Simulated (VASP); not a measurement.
# Rb3Mg (I4/mmm) in VASP: reference runs, part 2 of 2

VASP 6.6.1. The steps go on from the part before.

### Step 3. Single point, PBE (atoms moved at random, drawn with an rms of 0.05 Å)

The input, INCAR:

```
PREC = Accurate
ENCUT = 520
EDIFF = 1E-7
ISMEAR = -1
SIGMA = 0.05
LREAL = False
LASPH = True
NELM = 80
ALGO = Normal
ISIF = 2
LWAVE = False
LCHARG = False
GGA = PE
NBANDS = 22
```

The input, KPOINTS:

```
regular mesh
0
Gamma
  6 6 6
```

The input, POSCAR:

```
Rb3Mg
1.0
   -3.2272670000      3.2272670000      6.1875740000
    3.2272670000     -3.2272670000      6.1875740000
    3.2272670000      3.2272670000     -6.1875740000
Rb Mg
3 1
Direct
    0.2483440000      0.7491950000      0.5037960000
    0.7531270000      0.2487930000      0.5016980000
    0.4976440000      0.5013600000      0.0046530000
   -0.0028890000     -0.0002690000      0.0004330000
```

Potentials or basis: VASP PAW PBE potentials, release 64 (Rb_sv, Mg).

The run is started by

```bash
> cat potpaw_PBE.64/Rb_sv/POTCAR potpaw_PBE.64/Mg/POTCAR > POTCAR
> mpirun -np 1 vasp_std > vasp.out
```

OUTCAR:

```text
PREC = Accurate
   ENCUT = 520
   EDIFF = 1E-7
   ISMEAR = -1
   LREAL = False
   LASPH = True
   NELM = 80
   ISIF = 2
   GGA = PE

 ion  position               nearest neighbor table
   1  0.248  0.749  0.504-   4 4.46   4 4.46   3 4.46   3 4.46   4 4.47   3 4.47   3 4.48   4 4.49
                             2 4.54   2 4.55   2 4.57   2 4.59
   2  0.753  0.249  0.502-   3 4.43   4 4.44   3 4.46   4 4.47   4 4.47   3 4.47   4 4.51   3 4.52
                             1 4.54   1 4.55   1 4.57   1 4.59
   3  0.498  0.501  0.005-   2 4.43   2 4.46   1 4.46   1 4.46   2 4.47   1 4.47   1 4.48   2 4.52
                             4 4.54   4 4.56   4 4.57   4 4.58
   4  0.997  1.000  0.000-   2 4.44   1 4.46   1 4.46   2 4.47   2 4.47   1 4.47   1 4.49   2 4.51
                             3 4.54   3 4.56   3 4.57   3 4.58

  LATTYP: Found a body centered tetragonal cell.
 ALAT       =     6.4545340000
 C/A-ratio  =     1.9172798532

  Lattice vectors:

 A1 = (  -3.2272670000,   3.2272670000,   6.1875740000)
 A2 = (   3.2272670000,  -3.2272670000,   6.1875740000)
 A3 = (   3.2272670000,   3.2272670000,  -6.1875740000)

Analysis of symmetry for initial positions (statically):
=====================================================================
 Subroutine PRICEL returns:
 Original cell was already a primitive cell.

 Routine SETGRP: Setting up the symmetry group for a
 body centered tetragonal supercell.

 Subroutine GETGRP returns: Found  1 space group operations
 (whereof  1 operations were pure point group operations)
 out of a pool of 16 trial point group operations.

The static configuration has the point symmetry C_1 .

Analysis of symmetry for dynamics (positions and initial velocities):
=====================================================================
 Subroutine PRICEL returns:
 Original cell was already a primitive cell.

 Routine SETGRP: Setting up the symmetry group for a
 body centered tetragonal supercell.

 Subroutine GETGRP returns: Found  1 space group operations
 (whereof  1 operations were pure point group operations)
 out of a pool of 16 trial point group operations.

The dynamic configuration has the point symmetry C_1 .

 Subroutine INISYM returns: Found  1 space group operations
 (whereof  1 operations are pure point group operations),
 and found     1 'primitive' translations

----------------------------------------------------------------------------------------

                                     Primitive cell

  volume of cell :     257.7806

  direct lattice vectors                    reciprocal lattice vectors
    -3.227267000  3.227267000  6.187574000     0.000000000  0.154929852  0.080807114
     3.227267000 -3.227267000  6.187574000     0.154929852  0.000000000  0.080807114
     3.227267000  3.227267000 -6.187574000     0.154929852  0.154929852  0.000000000

  length of vectors
     7.688730492  7.688730492  7.688730492     0.174737085  0.174737085  0.219103898

  position of ions in fractional coordinates (direct lattice)
     0.248344000  0.749195000  0.503796000
     0.753127000  0.248793000  0.501698000
     0.497644000  0.501360000  0.004653000
     0.997111000  0.999731000  0.000433000

  ion indices of the primitive-cell ions
   primitive index   ion index
[... 28 lines left out ...]

 Found    112 irreducible k-points:

 Following reciprocal coordinates:
            Coordinates               Weight
  0.000000  0.000000  0.000000      1.000000
  0.166667 -0.000000  0.000000      2.000000
 -0.000000  0.166667  0.000000      2.000000
 -0.000000  0.166667 -0.166667      2.000000
  0.166667 -0.000000 -0.166667      2.000000
  0.333333 -0.000000  0.000000      2.000000
[... 16 lines left out ...]
 -0.000000  0.500000  0.333333      2.000000
 -0.166667 -0.333333 -0.000000      2.000000
 [... further k-points ...]
   k-points           NKPTS =    112   k-points in BZ     NKDIM =    112   number of bands    NBANDS=     22
   number of dos      NEDOS =    301   number of ions     NIONS =      4
   total plane-waves  NPLWV = 216000
   dimension x,y,z NGX =    60 NGY =   60 NGZ =   60
   dimension x,y,z NGXF=   120 NGYF=  120 NGZF=  120
   ions per type =               3   1
   NGX,Y,Z   is equivalent  to a cutoff of  12.97, 12.97, 12.97 a.u.
   NGXF,Y,Z  is equivalent  to a cutoff of  25.95, 25.95, 25.95 a.u.
 SYSTEM =  unknown system
   PREC   = accura    normal or accurate (medium, high low for compatibility)
   ISTART =      0    job   : 0-new  1-cont  2-samecut
   ICHARG =      2    charge: 1-file 2-atom 10-const
   ISPIN  =      1    spin polarized calculation?
   LNONCOLLINEAR =      F non collinear calculations
   LSORBIT =      F    spin-orbit coupling
   LASPH  =      T    aspherical Exc in radial PAW
   ENCUT  =  520.0 eV  38.22 Ry    6.18 a.u.  14.30 14.30 14.30*2*pi/ulx,y,z
   NELM   =     80;   NELMIN=  2; NELMDL= -5     # of ELM steps
   EDIFF  = 0.1E-06   stopping-criterion for ELM
   LREAL  =      F    real-space projection
   EDIFFG = 0.1E-05   stopping-criterion for IOM
   NSW    =      0    number of steps for IOM
   IBRION =     -1    ionic relax: 0-MD 1-quasi-New 2-CG
   NFREE  =      0    steps in history (QN), initial steepest desc. (CG)
   ISIF   =      2    stress and relaxation
   ISYM   =      2    0-nonsym 1-usesym 2-fastsym
   POTIM  = 0.5000    time-step for ionic-motion
   TEBEG  =    0.0;   TEEND  =   0.0 temperature during run
   PSTRESS=    0.0 pullay stress
   NELECT =      29.0000    total number of electrons
   NUPDOWN=      -1.0000    fix difference up-down
   EMIN   =  10.00;   EMAX   =-10.00  energy-range for DOS
   EFERMI =   0.00;   METHOD = LEGACY
   ISMEAR =    -1;   SIGMA  =   0.05  broadening in eV -4-tet -1-fermi 0-gaus
   EFERMI_NEDOS =   21; number of points for ismear=-14 and -15
   IALGO  =     38    algorithm
   IMIX   =      4    mixing-type and parameters
     AMIX     =   0.40;   BMIX     =  1.00
     AMIX_MAG =   1.60;   BMIX_MAG =  1.00
  volume/ion in A,a.u.               =      64.45       434.90
  Fermi-wavevector in a.u.,A,eV,Ry     =   0.790298  1.493446  8.497799  0.624571
  Thomas-Fermi vector in A             =   1.895611
   LORBIT       =      0    0 simple, 1 ext, 2 COOP (PROOUT), +10 PAW based schemes
   GGA     = PE    functional components
   LHFCALC =     F    Hartree Fock is set to
   AEXX    =    0.0000 exact exchange contribution
   IVDW    =     0    specifies the selected vdW correction
   LEPSILON=     F    determine dielectric tensor
   LRPA    =     F    only Hartree local field effects (RPA)
 non-spin polarized calculation
  energy-cutoff  :      520.00
  volume of cell :      257.78
 maximum number of plane-waves:      6952
 NGX is ok and might be reduce to    60
   NGX = 29   NGY = 29   NGZ = 29

 number of electron      29.0000000 magnetization

 Free energy of the ion-electron system (eV)
  ---------------------------------------------------
  ext. energy  EPLUGINS =         0.00000000
  ---------------------------------------------------
  free energy    TOTEN  =        -3.63683307 eV

  energy without entropy =       -3.61117980  energy(sigma->0) =       -3.62400644

 E-fermi :   0.4976     XC(G=0):  -6.1781

 val. band max:        0.4500845513   @ k =  -0.3333   0.5000   0.5000
 cond. band min:       0.5153314645   @ k =   0.1667   0.1667   0.1667
 fundamental gap:      0.0652469132
 Fermi energy:         0.4975988517

 k-point     1 :       0.0000    0.0000    0.0000
  band No.  band energies     occupation
      1     -28.3379      2.00000
      2     -28.2237      2.00000
      3     -28.2141      2.00000
      4     -12.5227      2.00000
      5     -12.4269      2.00000
      6     -12.4221      2.00000
[... 589 lines left out ...]
     21       3.0481      0.00000
     22       3.3031      0.00000

 [... further k-points ...]

------------------------ aborting loop because EDIFF is reached ----------------------------------------

  FORCE on cell =-STRESS in cart. coord.  units (eV):
  Direction    XX          YY          ZZ          XY          YZ          ZX
  --------------------------------------------------------------------------------------
  -------------------------------------------------------------------------------------
  Total        0.0666344      0.1207137     -0.0428005      0.0002967      0.0073625      0.0160861
  in kB        0.4141509      0.7502687     -0.2660170      0.0018441      0.0457602      0.0999797
  external PRESSURE =       0.2994675 kB  Pullay stress =       0.0000000 kB

 VOLUME and BASIS-vectors are now :
 -----------------------------------------------------------------------------
  energy-cutoff  :      520.00
  volume of cell :      257.78
      direct lattice vectors                 reciprocal lattice vectors
    -3.227267000  3.227267000  6.187574000     0.000000000  0.154929852  0.080807114
     3.227267000 -3.227267000  6.187574000     0.154929852  0.000000000  0.080807114
     3.227267000  3.227267000 -6.187574000     0.154929852  0.154929852  0.000000000

 POSITION                                       TOTAL-FORCE (eV/Angst)
 -----------------------------------------------------------------------------------
      3.24226      0.00950      3.05507        -0.007634      0.000800      0.000928
     -0.00851      3.24673      3.09516         0.017046     -0.009881     -0.014991
      0.02701      0.00302      6.15262        -0.009251      0.003330      0.012827
      0.00985     -0.00706     12.35293        -0.000161      0.005751      0.001235
 -----------------------------------------------------------------------------------
    total drift:                                0.000022      0.000017     -0.000027

  FREE ENERGIE OF THE ION-ELECTRON SYSTEM (eV)
  ---------------------------------------------------
  free  energy   TOTEN  =        -3.6368330699 eV

  energy  without entropy=       -3.6111798048  energy(sigma->0) =       -3.62400644
```

Run time: 7.5 min. Hardware: 1 thread of Intel Xeon Platinum 8559C (Emerald Rapids), shared host; peak memory 0.87 GiB.

What came out:

```
Free energy            : -3.6368 eV
Pressure               : 0.0 GPa
Largest force          : 0.025 eV/Å
Band gap on the k mesh : none (metal or under the smearing width)
```

Forces on the atoms (eV/Å):
```
Rb  -0.008  0.001  0.001
Rb   0.017 -0.010 -0.015
Rb  -0.009  0.003  0.013
Mg   0.000  0.006  0.001
```

Stress tensor (GPa, compression positive):
```
 0.04  0.00  0.01
 0.00  0.08  0.00
 0.01  0.00 -0.03
```
